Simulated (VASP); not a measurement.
# CaPbF6 (Fm-3m) in VASP: a series of runs, part 2 of 2

VASP 6.6.1.

### 3 Single point, r2SCAN+D3(BJ)

This run uses another cell than the first one, of 19.91 Å³/atom, 1.010 times its volume.

Contents of POSCAR:

```
CaPbF6
1.0
    0.0000000000      4.3027220718      4.3027220718
    4.3027220718      0.0000000000      4.3027220718
    4.3027220718      4.3027220718      0.0000000000
F Ca Pb
6 1 1
Direct
    0.7600379066      0.2399620934      0.2399620934
    0.2399620934      0.7600379066      0.2399620934
    0.2399620934      0.7600379066      0.7600379066
    0.7600379066      0.2399620934      0.7600379066
    0.2399620934      0.2399620934      0.7600379066
    0.7600379066      0.7600379066      0.2399620934
    0.5000000000      0.5000000000      0.5000000000
    0.0000000000      0.0000000000      0.0000000000
```

Contents of INCAR.step1:

```
PREC = Accurate
ENCUT = 520
ISMEAR = -1
SIGMA = 0.1
LREAL = F
LASPH = T
NELM = 100
NBANDS = 43
GGA = PE
ALGO = Normal
EDIFF = 1E-4
LWAVE = T
LCHARG = F
```

Contents of INCAR.step2:

```
PREC = Accurate
ENCUT = 520
EDIFF = 1E-6
ISMEAR = -1
SIGMA = 0.1
LREAL = F
LASPH = T
NELM = 100
ALGO = Normal
ISIF = 2
LWAVE = F
LCHARG = T
METAGGA = R2SCAN
LMIXTAU = T
IVDW = 12
VDW_S6 = 1.0
VDW_S8 = 0.78981345
VDW_A1 = 0.49484001
VDW_A2 = 5.73083694
LELF = T
LVHAR = T
NBANDS = 43
ISTART = 1
```

Contents of KPOINTS:

```
Automatic mesh
0
Gamma
  4 4 4
```

Potentials or basis: VASP PAW PBE potentials, release 64 (F, Ca_sv, Pb_d).

The run is started by

```console
cat potpaw_PBE.64/F/POTCAR potpaw_PBE.64/Ca_sv/POTCAR potpaw_PBE.64/Pb_d/POTCAR > POTCAR
cp INCAR.step1 INCAR
mpirun -np 1 vasp_std > vasp.out
cp INCAR.step2 INCAR
mpirun -np 1 vasp_std > vasp.out
```

OUTCAR:

```text
PREC = Accurate
   ENCUT = 520
   EDIFF = 1E-6
   ISMEAR = -1
   LREAL = F
   LASPH = T
   NELM = 100
   ISIF = 2
   METAGGA = R2SCAN
   IVDW = 12
   ISTART = 1
 IVDW          = 12

 ion  position               nearest neighbor table
   1  0.760  0.240  0.240-   8 2.06   7 2.24
   2  0.240  0.760  0.240-   8 2.06   7 2.24
   3  0.240  0.760  0.760-   8 2.06   7 2.24
   4  0.760  0.240  0.760-   8 2.06   7 2.24
   5  0.240  0.240  0.760-   8 2.06   7 2.24
   6  0.760  0.760  0.240-   8 2.06   7 2.24
   7  0.500  0.500  0.500-   1 2.24   2 2.24   3 2.24   4 2.24   5 2.24   6 2.24
   8  0.000  0.000  0.000-   1 2.06   2 2.06   3 2.06   4 2.06   5 2.06   6 2.06

  LATTYP: Found a face centered cubic cell.
 ALAT       =     8.6054441436

  Lattice vectors:

 A1 = (   0.0000000000,   4.3027220718,   4.3027220718)
 A2 = (   4.3027220718,   0.0000000000,   4.3027220718)
 A3 = (   4.3027220718,   4.3027220718,   0.0000000000)

Analysis of symmetry for initial positions (statically):
=====================================================================
 Subroutine PRICEL returns:
 Original cell was already a primitive cell.

 Routine SETGRP: Setting up the symmetry group for a
 face centered cubic supercell.

 Subroutine GETGRP returns: Found 48 space group operations
 (whereof 48 operations were pure point group operations)
 out of a pool of 48 trial point group operations.

The static configuration has the point symmetry O_h .

Analysis of symmetry for dynamics (positions and initial velocities):
=====================================================================
 Subroutine PRICEL returns:
 Original cell was already a primitive cell.

 Routine SETGRP: Setting up the symmetry group for a
 face centered cubic supercell.

 Subroutine GETGRP returns: Found 48 space group operations
 (whereof 48 operations were pure point group operations)
 out of a pool of 48 trial point group operations.

The dynamic configuration has the point symmetry O_h .

 Subroutine INISYM returns: Found 48 space group operations
 (whereof 48 operations are pure point group operations),
 and found     1 'primitive' translations

----------------------------------------------------------------------------------------

                                     Primitive cell

  volume of cell :     159.3162

  direct lattice vectors                    reciprocal lattice vectors
     0.000000000  4.302722072  4.302722072    -0.116205507  0.116205507  0.116205507
     4.302722072  0.000000000  4.302722072     0.116205507 -0.116205507  0.116205507
     4.302722072  4.302722072  0.000000000     0.116205507  0.116205507 -0.116205507

  length of vectors
     6.084967909  6.084967909  6.084967909     0.201273842  0.201273842  0.201273842

  position of ions in fractional coordinates (direct lattice)
     0.760037907  0.239962093  0.239962093
[... 38 lines left out ...]
     0.000000000  0.000000000  0.000000000

 Subroutine IBZKPT returns following result:
 ===========================================

 Found      8 irreducible k-points:

 Following reciprocal coordinates:
            Coordinates               Weight
  0.000000  0.000000  0.000000      1.000000
  0.250000  0.000000  0.000000      8.000000
  0.500000  0.000000  0.000000      4.000000
  0.250000  0.250000  0.000000      6.000000
  0.500000  0.250000  0.000000     24.000000
 -0.250000  0.250000  0.000000     12.000000
  0.500000  0.500000  0.000000      3.000000
 -0.250000  0.500000  0.250000      6.000000
   k-points           NKPTS =      8   k-points in BZ     NKDIM =      8   number of bands    NBANDS=     43
   number of dos      NEDOS =    301   number of ions     NIONS =      8
   total plane-waves  NPLWV = 110592
   dimension x,y,z NGX =    48 NGY =   48 NGZ =   48
   dimension x,y,z NGXF=    96 NGYF=   96 NGZF=   96
   ions per type =               6   1   1
   NGX,Y,Z   is equivalent  to a cutoff of  13.11, 13.11, 13.11 a.u.
   NGXF,Y,Z  is equivalent  to a cutoff of  26.23, 26.23, 26.23 a.u.
 SYSTEM =  unknown system
   PREC   = accura    normal or accurate (medium, high low for compatibility)
   ISTART =      1    job   : 0-new  1-cont  2-samecut
   ICHARG =      0    charge: 1-file 2-atom 10-const
   ISPIN  =      1    spin polarized calculation?
   LNONCOLLINEAR =      F non collinear calculations
   LSORBIT =      F    spin-orbit coupling
   LASPH  =      T    aspherical Exc in radial PAW
   ENCUT  =  520.0 eV  38.22 Ry    6.18 a.u.  11.31 11.31 11.31*2*pi/ulx,y,z
   NELM   =    100;   NELMIN=  2; NELMDL=  0     # of ELM steps
   EDIFF  = 0.1E-05   stopping-criterion for ELM
   LREAL  =      F    real-space projection
   EDIFFG = 0.1E-04   stopping-criterion for IOM
   NSW    =      0    number of steps for IOM
   IBRION =     -1    ionic relax: 0-MD 1-quasi-New 2-CG
   NFREE  =      0    steps in history (QN), initial steepest desc. (CG)
   ISIF   =      2    stress and relaxation
   ISYM   =      2    0-nonsym 1-usesym 2-fastsym
   POTIM  = 0.5000    time-step for ionic-motion
   TEBEG  =    0.0;   TEEND  =   0.0 temperature during run
   PSTRESS=    0.0 pullay stress
   NELECT =      66.0000    total number of electrons
   NUPDOWN=      -1.0000    fix difference up-down
   EMIN   =  10.00;   EMAX   =-10.00  energy-range for DOS
   EFERMI =   0.00;   METHOD = LEGACY
   ISMEAR =    -1;   SIGMA  =   0.10  broadening in eV -4-tet -1-fermi 0-gaus
   EFERMI_NEDOS =   21; number of points for ismear=-14 and -15
   IALGO  =     38    algorithm
   IMIX   =      4    mixing-type and parameters
     AMIX     =   0.40;   BMIX     =  1.00
     AMIX_MAG =   1.60;   BMIX_MAG =  1.00
  volume/ion in A,a.u.               =      19.91       134.39
  Fermi-wavevector in a.u.,A,eV,Ry     =   1.220402  2.306225 20.264254  1.489381
  Thomas-Fermi vector in A             =   2.355620
   LORBIT       =      0    0 simple, 1 ext, 2 COOP (PROOUT), +10 PAW based schemes
   METAGGA = R2SCAN    functional components
   LHFCALC =     F    Hartree Fock is set to
   AEXX    =    0.0000 exact exchange contribution
   IVDW    =    12    specifies the selected vdW correction
   LEPSILON=     F    determine dielectric tensor
   LRPA    =     F    only Hartree local field effects (RPA)
 non-spin polarized calculation
  energy-cutoff  :      520.00
  volume of cell :      159.32
 maximum number of plane-waves:      4314
 NGX is ok and might be reduce to    48
   NGX = 23   NGY = 23   NGZ = 23

 number of electron      65.9999956 magnetization

 Free energy of the ion-electron system (eV)
  ---------------------------------------------------
  ext. energy  EPLUGINS =         0.00000000
  ---------------------------------------------------
  free energy    TOTEN  =      -104.94239818 eV

  energy without entropy =     -104.94239818  energy(sigma->0) =     -104.94239818

 E-fermi :  -1.8364     XC(G=0):  -7.8727

 val. band max:       -4.2492583251   @ k =   0.0000   0.0000   0.0000
 cond. band min:       0.2643333671   @ k =   0.0000   0.0000   0.0000
 fundamental gap:      4.5135916922
 Fermi energy:        -1.8364330981

 k-point     1 :       0.0000    0.0000    0.0000
  band No.  band energies     occupation
      1     -41.0174      2.00000
      2     -25.4616      2.00000
      3     -25.2832      2.00000
      4     -25.2832      2.00000
      5     -25.1967      2.00000
      6     -25.1967      2.00000
[... 357 lines left out ...]
     42       8.6791      0.00000
     43       8.9124      0.00000

------------------------ aborting loop because EDIFF is reached ----------------------------------------

 Edisp (eV)   -0.33149

 E8    (eV) :    -0.1029

  FORCE on cell =-STRESS in cart. coord.  units (eV):
  Direction    XX          YY          ZZ          XY          YZ          ZX
  --------------------------------------------------------------------------------------
  -------------------------------------------------------------------------------------
  Total       0.46065     0.46065     0.46065     0.00000     0.00000    -0.00000
  in kB       4.63255     4.63255     4.63255     0.00000     0.00000    -0.00000
  external pressure =        4.63 kB  Pullay stress =        0.00 kB

 VOLUME and BASIS-vectors are now :
 -----------------------------------------------------------------------------
  energy-cutoff  :      520.00
  volume of cell :      159.32
      direct lattice vectors                 reciprocal lattice vectors
     0.000000000  4.302722072  4.302722072    -0.116205507  0.116205507  0.116205507
     4.302722072  0.000000000  4.302722072     0.116205507 -0.116205507  0.116205507
     4.302722072  4.302722072  0.000000000     0.116205507  0.116205507 -0.116205507

 POSITION                                       TOTAL-FORCE (eV/Angst)
 -----------------------------------------------------------------------------------
      2.06498      4.30272      4.30272         0.063602     -0.000000      0.000000
      4.30272      2.06498      4.30272        -0.000000      0.063602      0.000000
      6.54046      4.30272      4.30272        -0.063602     -0.000000      0.000000
      4.30272      6.54046      4.30272        -0.000000     -0.063602      0.000000
      4.30272      4.30272      2.06498        -0.000000     -0.000000      0.063602
      4.30272      4.30272      6.54046        -0.000000     -0.000000     -0.063602
      4.30272      4.30272      4.30272        -0.000000     -0.000000      0.000000
      0.00000      0.00000      0.00000        -0.000000      0.000000      0.000000
 -----------------------------------------------------------------------------------
    total drift:                               -0.000000     -0.000000      0.000000

  FREE ENERGIE OF THE ION-ELECTRON SYSTEM (eV)
  ---------------------------------------------------
  free  energy   TOTEN  =      -105.2738866445 eV

  energy  without entropy=     -105.2738866442  energy(sigma->0) =     -105.27388664
```

Run time: 10 min. Hardware: 1 thread of AMD EPYC 7R13, shared host; peak memory 0.36 GiB.

Results:

| Property | Result |
| --- | --- |
| Free energy | -105.2739 eV |
| Pressure | 0.5 GPa |
| Largest force | 0.064 eV/Å |
| Band gap on the k mesh | 4.51 eV, direct |
| Dispersion energy per atom | -0.041 eV |

Forces in eV/Å, atoms in the order of the input:
```
F    0.064  0.000  0.000
F    0.000  0.064  0.000
F   -0.064  0.000  0.000
F    0.000 -0.064  0.000
F    0.000  0.000  0.064
F    0.000  0.000 -0.064
Ca   0.000  0.000  0.000
Pb   0.000  0.000  0.000
```

Caveat: three body term missing; the PAW data sets were made with another functional, which shifts forces and pressure a little; spin-orbit coupling is left out, which moves the levels of the heavy elements.
